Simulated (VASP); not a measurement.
# Rb2CdSe2O6 (R-3m) in VASP: settings compared, part 2 of 2

VASP 6.6.1. The steps go on from the part before.

**3. Single point, PBEsol**

Input file INCAR:

```
SYSTEM = Rb2CdSe2O6
ALGO     = Normal         ! electronic algorithm
EDIFF    = 1E-7           ! SCF threshold, eV
ENCUT    = 520            ! plane-wave cutoff, eV
GGA      = PS             ! functional
ISIF     = 2              ! what is computed and relaxed
ISMEAR   = 0              ! smearing method
LASPH    = .True.         ! aspherical terms in the spheres
LCHARG   = .True.         ! write CHGCAR
LELF     = .True.         ! ELF
LREAL    = .False.        ! projectors in reciprocal space
LUSENCCL = .False.      
LVHAR    = .True.       
LWAVE    = .False.        ! write WAVECAR
NBANDS   = 50             ! bands
NELM     = 100            ! most SCF steps
PREC     = Accurate       ! precision mode
SIGMA    = 0.01           ! smearing width, eV
```

Input file KPOINTS:

```
k-points
0
Gamma
  2 2 2
  0 0 0
```

Input file POSCAR:

```
Rb2CdSe2O6
1.0
    2.8751500000      1.6599686265      6.5561666667
   -2.8751500000      1.6599686265      6.5561666667
    0.0000000000     -3.3199372529      6.5561666667
Rb Cd Se O
2 1 2 6
Direct
    0.8022665693      0.8022665693      0.8022665693
    0.1977334307      0.1977334307      0.1977334307
    0.0000000000      0.0000000000      0.0000000000
    0.6258540386      0.6258540386      0.6258540386
    0.3741459614      0.3741459614      0.3741459614
    0.7448088786      0.2765169800      0.7448088786
    0.7448088786      0.7448088786      0.2765169800
    0.2765169800      0.7448088786      0.7448088786
    0.2551911214      0.7234830200      0.2551911214
    0.7234830200      0.2551911214      0.2551911214
    0.2551911214      0.2551911214      0.7234830200
```

Potentials or basis: VASP PAW PBE potentials, release 64 (Rb_sv, Cd, Se, O).

The run is started by

```
> cat potpaw_PBE.64/Rb_sv/POTCAR potpaw_PBE.64/Cd/POTCAR potpaw_PBE.64/Se/POTCAR potpaw_PBE.64/O/POTCAR > POTCAR
> mpirun -np 1 vasp_std > vasp.out
```

OUTCAR:

```text
SYSTEM = Rb2CdSe2O6
   EDIFF = 1E-7
   ENCUT = 520
   GGA = PS
   ISIF = 2
   ISMEAR = 0
   LASPH = .True.
   LREAL = .False.
   NELM = 100
   PREC = Accurate

 ion  position               nearest neighbor table
   1  0.802  0.802  0.802-   7 2.94   6 2.94   8 2.94  11 3.09  11 3.09   9 3.09  10 3.09   9 3.09
                            10 3.09   4 3.47   2 3.54   2 3.54   2 3.54   5 3.81   5 3.81   5 3.81
   2  0.198  0.198  0.198-  11 2.94  10 2.94   9 2.94   7 3.09   7 3.09   8 3.09   6 3.09   8 3.09
                             6 3.09   5 3.47   1 3.54   1 3.54   1 3.54   4 3.81   4 3.81   4 3.81
   3  0.000  0.000  0.000-   6 2.34   8 2.34   9 2.34  10 2.34   7 2.34  11 2.34   1 3.89   2 3.89
                             1 4.26   2 4.26   1 4.26   1 4.26   2 4.26   2 4.26
   4  0.626  0.626  0.626-   7 1.72   6 1.72   8 1.72   1 3.47   2 3.81   2 3.81   2 3.81
   5  0.374  0.374  0.374-  11 1.72  10 1.72   9 1.72   2 3.47   1 3.81   1 3.81   1 3.81
   6  0.745  0.277  0.745-   4 1.72   3 2.34   1 2.94   2 3.09   2 3.09
   7  0.745  0.745  0.277-   4 1.72   3 2.34   1 2.94   2 3.09   2 3.09
   8  0.277  0.745  0.745-   4 1.72   3 2.34   1 2.94   2 3.09   2 3.09
   9  0.255  0.723  0.255-   5 1.72   3 2.34   2 2.94   1 3.09   1 3.09
  10  0.723  0.255  0.255-   5 1.72   3 2.34   2 2.94   1 3.09   1 3.09
  11  0.255  0.255  0.723-   5 1.72   3 2.34   2 2.94   1 3.09   1 3.09

  LATTYP: Found a trigonal (rhomboedric) cell.
 ALAT       =     7.3488301603
 COS(alpha) =     0.6938638689

  Lattice vectors:

 A1 = (   2.8751500000,   1.6599686265,   6.5561666667)
 A2 = (  -2.8751500000,   1.6599686265,   6.5561666667)
 A3 = (   0.0000000000,  -3.3199372529,   6.5561666667)

Analysis of symmetry for initial positions (statically):
=====================================================================
 Subroutine PRICEL returns:
 Original cell was already a primitive cell.

 Routine SETGRP: Setting up the symmetry group for a
 trigonal (rhombohedral) supercell.

 Subroutine GETGRP returns: Found 12 space group operations
 (whereof 12 operations were pure point group operations)
 out of a pool of 12 trial point group operations.

The static configuration has the point symmetry D_3d.

Analysis of symmetry for dynamics (positions and initial velocities):
=====================================================================
 Subroutine PRICEL returns:
 Original cell was already a primitive cell.

 Routine SETGRP: Setting up the symmetry group for a
 trigonal (rhombohedral) supercell.

 Subroutine GETGRP returns: Found 12 space group operations
 (whereof 12 operations were pure point group operations)
 out of a pool of 12 trial point group operations.

The dynamic configuration has the point symmetry D_3d.

 Subroutine INISYM returns: Found 12 space group operations
 (whereof 12 operations are pure point group operations),
 and found     1 'primitive' translations

----------------------------------------------------------------------------------------

                                     Primitive cell

  volume of cell :     187.7421

  direct lattice vectors                    reciprocal lattice vectors
[... 66 lines left out ...]
   k-points           NKPTS =      4   k-points in BZ     NKDIM =      4   number of bands    NBANDS=     50
   number of dos      NEDOS =    301   number of ions     NIONS =     11
   total plane-waves  NPLWV = 175616
   dimension x,y,z NGX =    56 NGY =   56 NGZ =   56
   dimension x,y,z NGXF=   112 NGYF=  112 NGZF=  112
   ions per type =               2   1   2   6
   NGX,Y,Z   is equivalent  to a cutoff of  12.67, 12.67, 12.67 a.u.
   NGXF,Y,Z  is equivalent  to a cutoff of  25.34, 25.34, 25.34 a.u.
 SYSTEM =  Rb2CdSe2O6
   PREC   = accura    normal or accurate (medium, high low for compatibility)
   ISTART =      0    job   : 0-new  1-cont  2-samecut
   ICHARG =      2    charge: 1-file 2-atom 10-const
   ISPIN  =      1    spin polarized calculation?
   LNONCOLLINEAR =      F non collinear calculations
   LSORBIT =      F    spin-orbit coupling
   LASPH  =      T    aspherical Exc in radial PAW
   ENCUT  =  520.0 eV  38.22 Ry    6.18 a.u.  13.66 13.66 13.66*2*pi/ulx,y,z
   NELM   =    100;   NELMIN=  2; NELMDL= -5     # of ELM steps
   EDIFF  = 0.1E-06   stopping-criterion for ELM
   LREAL  =      F    real-space projection
   EDIFFG = 0.1E-05   stopping-criterion for IOM
   NSW    =      0    number of steps for IOM
   IBRION =     -1    ionic relax: 0-MD 1-quasi-New 2-CG
   NFREE  =      0    steps in history (QN), initial steepest desc. (CG)
   ISIF   =      2    stress and relaxation
   ISYM   =      2    0-nonsym 1-usesym 2-fastsym
   POTIM  = 0.5000    time-step for ionic-motion
   TEBEG  =    0.0;   TEEND  =   0.0 temperature during run
   PSTRESS=    0.0 pullay stress
   NELECT =      78.0000    total number of electrons
   NUPDOWN=      -1.0000    fix difference up-down
   EMIN   =  10.00;   EMAX   =-10.00  energy-range for DOS
   EFERMI =   0.00;   METHOD = LEGACY
   ISMEAR =     0;   SIGMA  =   0.01  broadening in eV -4-tet -1-fermi 0-gaus
   EFERMI_NEDOS =   21; number of points for ismear=-14 and -15
   IALGO  =     38    algorithm
   IMIX   =      4    mixing-type and parameters
     AMIX     =   0.40;   BMIX     =  1.00
     AMIX_MAG =   1.60;   BMIX_MAG =  1.00
  volume/ion in A,a.u.               =      17.07       115.18
  Fermi-wavevector in a.u.,A,eV,Ry     =   1.221572  2.308437 20.303141  1.492239
  Thomas-Fermi vector in A             =   2.356750
   LORBIT       =      0    0 simple, 1 ext, 2 COOP (PROOUT), +10 PAW based schemes
   GGA     = PS    functional components
   LHFCALC =     F    Hartree Fock is set to
   AEXX    =    0.0000 exact exchange contribution
   IVDW    =     0    specifies the selected vdW correction
   LEPSILON=     F    determine dielectric tensor
   LRPA    =     F    only Hartree local field effects (RPA)
 non-spin polarized calculation
 Gauss-broadening in eV      SIGMA  =   0.01
  energy-cutoff  :      520.00
  volume of cell :      187.74
 maximum number of plane-waves:      5113
 NGX is ok and might be reduce to    56
   NGX = 27   NGY = 27   NGZ = 27

 number of electron      78.0000006 magnetization

 Free energy of the ion-electron system (eV)
  ---------------------------------------------------
  ext. energy  EPLUGINS =         0.00000000
  ---------------------------------------------------
  free energy    TOTEN  =       -56.49770695 eV

  energy without entropy =      -56.49770695  energy(sigma->0) =      -56.49770695

 E-fermi :   0.5005     XC(G=0):  -9.6291

 val. band max:        0.4040568038   @ k =   0.5000   0.0000   0.0000
 cond. band min:       4.1561083343   @ k =   0.0000   0.0000   0.0000
 fundamental gap:      3.7520515305
 Fermi energy:         0.5005390293

 k-point     1 :       0.0000    0.0000    0.0000
  band No.  band energies     occupation
      1     -23.9306      2.00000
      2     -23.7659      2.00000
      3     -19.2948      2.00000
      4     -19.1302      2.00000
      5     -16.5274      2.00000
      6     -16.5274      2.00000
[... 201 lines left out ...]
     49       9.2575      0.00000
     50       9.3224      0.00000

------------------------ aborting loop because EDIFF is reached ----------------------------------------

  FORCE on cell =-STRESS in cart. coord.  units (eV):
  Direction    XX          YY          ZZ          XY          YZ          ZX
  --------------------------------------------------------------------------------------
  -------------------------------------------------------------------------------------
  Total        0.0216240      0.0216240     -0.3548110      0.0000000     -0.0000000      0.0000000
  in kB        0.1845375      0.1845375     -3.0279313      0.0000000     -0.0000000      0.0000000
  external PRESSURE =      -0.8862854 kB  Pullay stress =       0.0000000 kB

 VOLUME and BASIS-vectors are now :
 -----------------------------------------------------------------------------
  energy-cutoff  :      520.00
  volume of cell :      187.74
      direct lattice vectors                 reciprocal lattice vectors
     2.875150000  1.659968626  6.556166667     0.173903970  0.100403504  0.050842718
    -2.875150000  1.659968626  6.556166667    -0.173903970  0.100403504  0.050842718
     0.000000000 -3.319937253  6.556166667     0.000000000 -0.200807008  0.050842718

 POSITION                                       TOTAL-FORCE (eV/Angst)
 -----------------------------------------------------------------------------------
      0.00000      0.00000     15.77938         0.000000      0.000000      0.005687
      0.00000      0.00000      3.88912         0.000000     -0.000000     -0.005687
      0.00000      0.00000      0.00000        -0.000000      0.000000      0.000000
      0.00000      0.00000     12.30961         0.000000      0.000000      0.066207
      0.00000      0.00000      7.35889         0.000000     -0.000000     -0.066207
      1.34641     -0.77735     11.57907         0.014634     -0.008449      0.041151
      0.00000      1.55470     11.57907         0.000000      0.016898      0.041151
     -1.34641     -0.77735     11.57907        -0.014634     -0.008449      0.041151
     -1.34641      0.77735      8.08943        -0.014634      0.008449     -0.041151
      1.34641      0.77735      8.08943         0.014634      0.008449     -0.041151
      0.00000     -1.55470      8.08943         0.000000     -0.016898     -0.041151
 -----------------------------------------------------------------------------------
    total drift:                               -0.000000      0.000000      0.000000

  FREE ENERGIE OF THE ION-ELECTRON SYSTEM (eV)
  ---------------------------------------------------
  free  energy   TOTEN  =       -56.4977069480 eV

  energy  without entropy=      -56.4977069480  energy(sigma->0) =      -56.49770695
```

It used 39 s of CPU time on 1 × NVIDIA H100 80GB with 1 thread of AMD EPYC 7R13 Processor (Zen 3), on a shared host.

What came out:

```yaml
Free_energy: -56.4977 eV
Pressure: -0.1 GPa
Largest_force: 0.066 eV/Å
Band_gap_on_the_k_mesh: 3.75 eV, indirect (least direct gap 3.87 eV)
```

Forces in eV/Å, atoms in the order of the input:
```
Rb   0.000  0.000  0.006
Rb   0.000  0.000 -0.006
Cd   0.000  0.000  0.000
Se   0.000  0.000  0.066
Se   0.000  0.000 -0.066
O    0.015 -0.008  0.041
O    0.000  0.017  0.041
O   -0.015 -0.008  0.041
O   -0.015  0.008 -0.041
O    0.015  0.008 -0.041
O    0.000 -0.017 -0.041
```

Levels at points of the mesh, in eV from the valence-band top:
```
           k point  band 35  band 36  band 37  band 38  band 39  band 40  band 41  band 42  band 43  band 44
(0.00, 0.00, 0.00)    -0.35    -0.27    -0.18    -0.18    -0.12     3.75     4.64     4.64     5.25     5.73
(0.50, 0.00, 0.00)    -0.56    -0.48    -0.31    -0.16     0.00     4.51     4.66     5.42     6.20     6.75
(0.50, 0.50, 0.00)    -0.49    -0.48    -0.18    -0.11    -0.02     4.45     4.82     5.41     6.15     6.63
(0.50, 0.50, 0.50)    -0.28    -0.28    -0.24    -0.15    -0.14     4.03     4.61     4.72     4.72     6.17
```

Caveat: the k points lie up to 0.65 Å⁻¹ apart; the PAW data sets were made with another functional, which shifts forces and pressure a little. A k mesh can miss the band edges.
